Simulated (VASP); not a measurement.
# Si15C15F (a cell with a defect) in VASP: further runs

The runs below take Si15C15F (a cell with a defect) through single point, with PBE.

Everything below comes from runs of VASP 6.6.1. Logs are shortened: lines on timing, memory, paths and dates and some standing lists are left out, and cuts for length are marked.

**1. The cell of the first run**

The cell holds a defect, 31 atoms: a = 6.188 Å, b = 6.188 Å, c = 10.129 Å, α = 90.00°, β = 90.00°, γ = 120.00°.

**2. Single point, PBE**

The input, INCAR:

```
ALGO = Normal ; EDIFF = 1E-6
ENCUT = 520 ; GGA = PE
GGA_COMPAT = False ; ISIF = 2
ISMEAR = -1 ; LASPH = True
LCHARG = False ; LREAL = Auto
LWAVE = False ; NBANDS = 84
NELECT = 125.0 ; NELM = 120
PREC = Accurate ; SIGMA = 0.01
```

The input, KPOINTS:

```
Automatic mesh
0
Gamma
  1 1 1
  0.25 0.25 0.25
```

The input, POSCAR:

```
Si15C15F
1.0
    6.1879230300      0.0000000560      0.0000000000
   -3.0939615635      5.3588985120      0.0000000000
    0.0000000000      0.0000000000     10.1287833600
Si C F
15 15 1
Direct
    0.3378218047      0.1677942506      0.9384997294
    0.0084283287      0.0006637410      0.7083769746
   -0.0025406101      0.0064613665      0.1880685132
    0.3334040030      0.6645079342      0.9357818270
    0.1661710317      0.8282111555      0.4324934777
    0.0002606959      0.4978899376      0.6889920938
   -0.0052082670      0.5046102049      0.1881705595
    0.8344648433      0.1666812703      0.9384741418
    0.6555618407      0.3133890977      0.4267344690
    0.5005519874     -0.0069726802      0.6879234603
    0.4948685926      0.0022141683      0.1818037579
    0.8372736786      0.6681128957      0.9416108945
    0.6036129890      0.7936621043      0.4232117998
    0.5091147087      0.5012972891      0.6899867528
    0.4984693310      0.5009110835      0.1854754653
    0.3437191831      0.1674885142      0.7492554553
    0.1647466669      0.3429869769      0.2356306011
    0.0030433137      0.0035745182      0.0005531938
    0.3350527458      0.6605236069      0.7466262005
    0.1613916587      0.8409584053      0.2506118460
   -0.0409748818      0.5193755804      0.5064087755
    0.0014858440      0.5005281501     -0.0000235306
    0.8358163231      0.1626829500      0.7462664024
    0.6599996052      0.3320531229      0.2449832773
    0.4917088764     -0.0083235974      0.5007308139
    0.4991518812     -0.0021866571     -0.0025851721
    0.8397600214      0.6658286681      0.7548829430
    0.6616787824      0.8362869207      0.2463452290
    0.5634800539      0.5216409104      0.5082508286
    0.5008488640      0.5016027635     -0.0016509957
    0.0401337226      0.0117368811      0.5109624869
```

Potentials or basis: VASP PAW PBE potentials, release 64 (Si, C, F).

The run is started by

```bash
cat potpaw_PBE.64/Si/POTCAR potpaw_PBE.64/C/POTCAR potpaw_PBE.64/F/POTCAR > POTCAR
mpirun -np 1 vasp_std > vasp.out
```

OUTCAR:

```text
EDIFF = 1E-6
   ENCUT = 520
   GGA = PE
   ISIF = 2
   ISMEAR = -1
   LASPH = True
   LREAL = Auto
   NELECT = 125.0
   NELM = 120
   PREC = Accurate

 ion  position               nearest neighbor table
   1  0.338  0.168  0.938-  26 1.87  30 1.89  18 1.90  16 1.92   2 2.92  11 3.01  15 3.07   8 3.08
                            14 3.09   4 3.09  12 3.09  12 3.09   4 3.10   8 3.11  10 3.12   3 3.12
   2  0.008  0.001  0.708-  23 1.83  16 1.84  27 1.86  31 2.01   1 2.92   8 2.96  12 2.96  10 3.08
                             6 3.09  14 3.10  14 3.10   6 3.11  10 3.13
   3  0.997  0.006  0.188-  17 1.87  20 1.88  28 1.89  18 1.90   8 3.06  15 3.08  12 3.09   7 3.09
                            11 3.09   5 3.10   7 3.10  11 3.10  15 3.11   1 3.12
   4  0.333  0.665  0.936-  30 1.88  26 1.89  22 1.89  19 1.92  10 3.07   6 3.07  11 3.08  12 3.08
                            14 3.08  15 3.08   8 3.08   1 3.09   1 3.10   8 3.10  12 3.11   7 3.14
   5  0.166  0.828  0.432-  20 1.84  21 1.85  31 1.85  25 1.88  13 2.82   9 3.02   7 3.02  11 3.09
                             3 3.10   6 3.14  10 3.15
   6  0.000  0.498  0.689-  21 1.88  27 1.88  19 1.89  23 1.89  14 3.05   4 3.07  10 3.08   8 3.09
                             2 3.09  10 3.11   2 3.11  12 3.12  14 3.14   5 3.14
   7  0.995  0.505  0.188-  17 1.84  24 1.88  22 1.91  20 1.91   5 3.02   9 3.03  12 3.03  15 3.06
                            11 3.09   3 3.09   3 3.10  11 3.10   8 3.11  15 3.13   4 3.14
   8  0.834  0.167  0.938-  18 1.89  26 1.89  22 1.89  23 1.95   2 2.96  11 3.06   3 3.06   1 3.08
                             4 3.08   6 3.09  12 3.09  12 3.09   4 3.10  10 3.11   7 3.11   1 3.11
   9  0.656  0.313  0.427-  24 1.84  29 1.84  21 1.85  25 1.88  11 2.99   5 3.02   7 3.03  15 3.06
                            13 3.07  13 3.15
  10  0.501  0.993  0.688-  19 1.88  16 1.88  23 1.89  25 1.90   4 3.07  14 3.07   2 3.08   6 3.08
                             8 3.11   6 3.11   1 3.12  14 3.12   2 3.13  13 3.15   5 3.15
  11  0.495  0.002  0.182-  26 1.87  24 1.88  28 1.90  20 1.92   9 2.99  13 2.99   1 3.01   8 3.06
[... 11 lines left out ...]
  18  0.003  0.004  0.001-   8 1.89  12 1.89   3 1.90   1 1.90
  19  0.335  0.661  0.747-  14 1.88  10 1.88   6 1.89   4 1.92
  20  0.161  0.841  0.251-   5 1.84   3 1.88   7 1.91  11 1.92
  21  0.959  0.519  0.506-   5 1.85   9 1.85   6 1.88
  22  0.001  0.501  1.000-  12 1.87   4 1.89   8 1.89   7 1.91
  23  0.836  0.163  0.746-   2 1.83   6 1.89  10 1.89   8 1.95
  24  0.660  0.332  0.245-   9 1.84  15 1.87  11 1.88   7 1.88
  25  0.492  0.992  0.501-  13 1.86   5 1.88   9 1.88  10 1.90
  26  0.499  0.998  0.997-  11 1.87   1 1.87   4 1.89   8 1.89
  27  0.840  0.666  0.755-   2 1.86   6 1.88  14 1.89  12 1.89
  28  0.662  0.836  0.246-  13 1.82   3 1.89  11 1.90  15 1.90
  29  0.563  0.522  0.508-  13 1.79   9 1.84  14 1.86
  30  0.501  0.502  0.998-   4 1.88   1 1.89  12 1.89  15 1.90
  31  0.040  0.012  0.511-   5 1.85   2 2.01  13 2.50

  LATTYP: Found a hexagonal cell.
 ALAT       =     6.1879230300
 C/A-ratio  =     1.6368631786

  Lattice vectors:

 A1 = (   6.1879230300,   0.0000000560,   0.0000000000)
 A2 = (  -3.0939615635,   5.3588985120,   0.0000000000)
 A3 = (   0.0000000000,   0.0000000000,  10.1287833600)

Analysis of symmetry for initial positions (statically):
=====================================================================
 Subroutine PRICEL returns:
 Original cell was already a primitive cell.

 Routine SETGRP: Setting up the symmetry group for a
 hexagonal supercell.

 Subroutine GETGRP returns: Found  1 space group operations
 (whereof  1 operations were pure point group operations)
 out of a pool of 24 trial point group operations.

The static configuration has the point symmetry C_1 .

Analysis of symmetry for dynamics (positions and initial velocities):
=====================================================================
 Subroutine PRICEL returns:
 Original cell was already a primitive cell.

 Routine SETGRP: Setting up the symmetry group for a
 hexagonal supercell.

 Subroutine GETGRP returns: Found  1 space group operations
 (whereof  1 operations were pure point group operations)
 out of a pool of 24 trial point group operations.

The dynamic configuration has the point symmetry C_1 .

 Subroutine INISYM returns: Found  1 space group operations
 (whereof  1 operations are pure point group operations),
 and found     1 'primitive' translations

----------------------------------------------------------------------------------------

                                     Primitive cell

  volume of cell :     335.8750

  direct lattice vectors                    reciprocal lattice vectors
     6.187923030  0.000000056  0.000000000     0.161605112  0.093302757  0.000000000
    -3.093961564  5.358898512  0.000000000    -0.000000002  0.186605511  0.000000000
     0.000000000  0.000000000 10.128783360     0.000000000  0.000000000  0.098728541

  length of vectors
     6.187923030  6.187923029 10.128783360     0.186605511  0.186605511  0.098728541

  position of ions in fractional coordinates (direct lattice)
     0.337821805  0.167794251  0.938499729
     0.008428329  0.000663741  0.708376975
     0.997459390  0.006461366  0.188068513
     0.333404003  0.664507934  0.935781827
     0.166171032  0.828211156  0.432493478
     0.000260696  0.497889938  0.688992094
[... 23 lines left out ...]
     0.500848864  0.501602764  0.998349004
     0.040133723  0.011736881  0.510962487

  ion indices of the primitive-cell ions
   primitive index   ion index
                 1           1
                 2           2
                 3           3
                 4           4
                 5           5
                 6           6
[... 23 lines left out ...]
                30          30
                31          31

----------------------------------------------------------------------------------------

 KPOINTS: Automatic mesh

Automatic generation of k-mesh.
 Grid dimensions read from file:
 generate k-points for:    1    1    1

 Generating k-lattice:

  Cartesian coordinates                     Fractional coordinates (reciprocal lattice)
     0.161605112  0.093302757  0.000000000     1.000000000  0.000000000  0.000000000
    -0.000000002  0.186605511  0.000000000     0.000000000  1.000000000  0.000000000
     0.000000000  0.000000000  0.098728541     0.000000000  0.000000000  1.000000000

  Length of vectors
     0.186605511  0.186605511  0.098728541

  Shift w.r.t. Gamma in fractional coordinates (k-lattice)
     0.250000000  0.250000000  0.250000000

 Subroutine IBZKPT returns following result:
 ===========================================

 Found      6 irreducible k-points:

 Following reciprocal coordinates:
            Coordinates               Weight
  0.250000  0.250000  0.250000      2.000000
 -0.250000  0.500000  0.250000      2.000000
  0.500000  0.250000  0.250000      2.000000
 -0.250000 -0.250000  0.250000      2.000000
  0.250000  0.500000  0.250000      2.000000
  0.500000 -0.250000  0.250000      2.000000
   k-points           NKPTS =      6   k-points in BZ     NKDIM =      6   number of bands    NBANDS=     84
   number of dos      NEDOS =    301   number of ions     NIONS =     31
   total plane-waves  NPLWV = 184320
   dimension x,y,z NGX =    48 NGY =   48 NGZ =   80
   dimension x,y,z NGXF=    96 NGYF=   96 NGZF=  160
   ions per type =              15  15   1
   NGX,Y,Z   is equivalent  to a cutoff of  12.90, 12.90, 13.13 a.u.
   NGXF,Y,Z  is equivalent  to a cutoff of  25.79, 25.79, 26.26 a.u.
 SYSTEM =  unknown system
   PREC   = accura    normal or accurate (medium, high low for compatibility)
   ISTART =      0    job   : 0-new  1-cont  2-samecut
   ICHARG =      2    charge: 1-file 2-atom 10-const
   ISPIN  =      1    spin polarized calculation?
   LNONCOLLINEAR =      F non collinear calculations
   LSORBIT =      F    spin-orbit coupling
   LASPH  =      T    aspherical Exc in radial PAW
   ENCUT  =  520.0 eV  38.22 Ry    6.18 a.u.  11.51 11.51 18.83*2*pi/ulx,y,z
   NELM   =    120;   NELMIN=  2; NELMDL= -5     # of ELM steps
   EDIFF  = 0.1E-05   stopping-criterion for ELM
   LREAL  =      T    real-space projection
   EDIFFG = 0.1E-04   stopping-criterion for IOM
   NSW    =      0    number of steps for IOM
   IBRION =     -1    ionic relax: 0-MD 1-quasi-New 2-CG
   NFREE  =      0    steps in history (QN), initial steepest desc. (CG)
   ISIF   =      2    stress and relaxation
   ISYM   =      2    0-nonsym 1-usesym 2-fastsym
   POTIM  = 0.5000    time-step for ionic-motion
   TEBEG  =    0.0;   TEEND  =   0.0 temperature during run
   PSTRESS=    0.0 pullay stress
   NELECT =     125.0000    total number of electrons
   NUPDOWN=      -1.0000    fix difference up-down
   EMIN   =  10.00;   EMAX   =-10.00  energy-range for DOS
   EFERMI =   0.00;   METHOD = LEGACY
   ISMEAR =    -1;   SIGMA  =   0.01  broadening in eV -4-tet -1-fermi 0-gaus
   EFERMI_NEDOS =   21; number of points for ismear=-14 and -15
   IALGO  =     38    algorithm
   IMIX   =      4    mixing-type and parameters
     AMIX     =   0.40;   BMIX     =  1.00
     AMIX_MAG =   1.60;   BMIX_MAG =  1.00
  volume/ion in A,a.u.               =      10.83        73.12
  Fermi-wavevector in a.u.,A,eV,Ry     =   1.177567  2.225279 18.866707  1.386664
  Thomas-Fermi vector in A             =   2.313911
   LORBIT       =      0    0 simple, 1 ext, 2 COOP (PROOUT), +10 PAW based schemes
   GGA     = PE    functional components
   LHFCALC =     F    Hartree Fock is set to
   AEXX    =    0.0000 exact exchange contribution
   IVDW    =     0    specifies the selected vdW correction
   LEPSILON=     F    determine dielectric tensor
   LRPA    =     F    only Hartree local field effects (RPA)
 non-spin polarized calculation
  energy-cutoff  :      520.00
  volume of cell :      335.88
 maximum number of plane-waves:      9024
 NGX is ok and might be reduce to    48
   NGX = 23   NGY = 23   NGZ = 37

 number of electron     124.9999997 magnetization

 Free energy of the ion-electron system (eV)
  ---------------------------------------------------
  ext. energy  EPLUGINS =         0.00000000
  ---------------------------------------------------
  free energy    TOTEN  =      -245.82369319 eV

  energy without entropy =     -245.81992545  energy(sigma->0) =     -245.82180932

 E-fermi :   7.4029     XC(G=0): -10.9721

 val. band max:        7.3920529944   @ k =   0.2500   0.2500   0.2500
 cond. band min:       7.4137536766   @ k =  -0.2500   0.5000   0.2500
 fundamental gap:      0.0217006822
 Fermi energy:         7.4029031886

 k-point     1 :       0.2500    0.2500    0.2500
  band No.  band energies     occupation
      1     -18.3263      2.00000
      2      -7.0509      2.00000
      3      -6.5470      2.00000
      4      -6.1479      2.00000
      5      -5.9437      2.00000
      6      -5.6415      2.00000
[... 451 lines left out ...]
     73      12.4736      0.00000
     74      12.7050      0.00000
 [bands above 74 left out]

------------------------ aborting loop because EDIFF is reached ----------------------------------------

  FORCE on cell =-STRESS in cart. coord.  units (eV):
  Direction    XX          YY          ZZ          XY          YZ          ZX
  --------------------------------------------------------------------------------------
  -------------------------------------------------------------------------------------
  Total      -21.6438417    -22.7306928    -13.6701590     -1.2544052     -0.7232167      3.3455686
  in kB     -103.2445682   -108.4290208    -65.2088331     -5.9837125     -3.4498589     15.9588946
  external PRESSURE =     -92.2941407 kB  Pullay stress =       0.0000000 kB

 VOLUME and BASIS-vectors are now :
 -----------------------------------------------------------------------------
  energy-cutoff  :      520.00
  volume of cell :      335.88
      direct lattice vectors                 reciprocal lattice vectors
     6.187923030  0.000000056  0.000000000     0.161605112  0.093302757  0.000000000
    -3.093961564  5.358898512  0.000000000    -0.000000002  0.186605511  0.000000000
     0.000000000  0.000000000 10.128783360     0.000000000  0.000000000  0.098728541

 POSITION                                       TOTAL-FORCE (eV/Angst)
 -----------------------------------------------------------------------------------
      1.57127      0.89919      9.50586        -0.062189      0.134067      0.009545
      0.05010      0.00356      7.17500         0.179876     -0.063593     -0.009521
      6.15221      0.03463      1.90491        -0.048515     -0.090646      0.127483
      0.00712      3.56103      9.47833        -0.042119      0.054505     -0.047841
     -1.53420      4.43830      4.38063         0.032773     -0.361667      0.173426
     -1.53884      2.66814      6.97865         0.149322     -0.087476     -0.196473
[... 23 lines left out ...]
      1.54727      2.68804     10.11206         0.136053     -0.089093      0.077500
      0.21203      0.06290      5.17543        -0.035198     -0.046218      0.025871
 -----------------------------------------------------------------------------------
    total drift:                               -0.013790      0.006829      0.034243

  FREE ENERGIE OF THE ION-ELECTRON SYSTEM (eV)
  ---------------------------------------------------
  free  energy   TOTEN  =      -245.8236931941 eV

  energy  without entropy=     -245.8199254509  energy(sigma->0) =     -245.82180932
```

It took 6.3 min on 1 thread of Intel Xeon (Emerald Rapids), shared host; peak memory 0.47 GiB.

What came out:

```yaml
Free_energy: -245.8237 eV
Largest_force: 0.402 eV/Å
```

Forces on the atoms (eV/Å):
```
Si  -0.062  0.134  0.010
Si   0.180 -0.064 -0.010
Si  -0.049 -0.091  0.127
Si  -0.042  0.055 -0.048
Si   0.033 -0.362  0.173
Si   0.149 -0.087 -0.196
Si  -0.211  0.145  0.091
Si  -0.162  0.048 -0.075
Si   0.162  0.235  0.230
Si   0.105 -0.051 -0.024
Si  -0.087  0.059  0.022
Si  -0.228 -0.006  0.067
Si  -0.108 -0.025  0.019
Si   0.002 -0.070 -0.072
Si   0.003  0.055 -0.130
C   -0.186 -0.007 -0.067
C    0.159 -0.030  0.078
C    0.041 -0.026 -0.023
C   -0.144  0.097  0.076
C    0.063 -0.074 -0.102
C   -0.052  0.162 -0.138
C    0.135 -0.057 -0.023
C   -0.239  0.195  0.111
C    0.166 -0.080 -0.112
C    0.095  0.029 -0.073
C    0.107 -0.049  0.020
C   -0.115  0.200 -0.039
C    0.156 -0.024  0.055
C    0.029 -0.174 -0.050
C    0.136 -0.089  0.077
F   -0.035 -0.046  0.026
```

Levels at points of the mesh, in eV from the Fermi level:
| k point | band 59 | band 60 | band 61 | band 62 | band 63 | band 64 | band 65 | band 66 |
| --- | --- | --- | --- | --- | --- | --- | --- | --- |
| (0.25, 0.25, 0.25) | -1.54 | -1.35 | -1.02 | -0.75 | -0.01 | 0.89 | 2.56 | 3.59 |

Caveat: the k points lie up to 0.59 Å⁻¹ apart, too coarse for converged energies and pressures of a metal; the cell carries a net charge on a neutralising background, which shifts energy and pressure; the cell is charged against a uniform background, so pressure and absolute levels hang on convention; an odd number of electrons without spin polarisation forces a metal; a magnetic or distorted state may lie lower.

(Continued in part 2 of 2.)
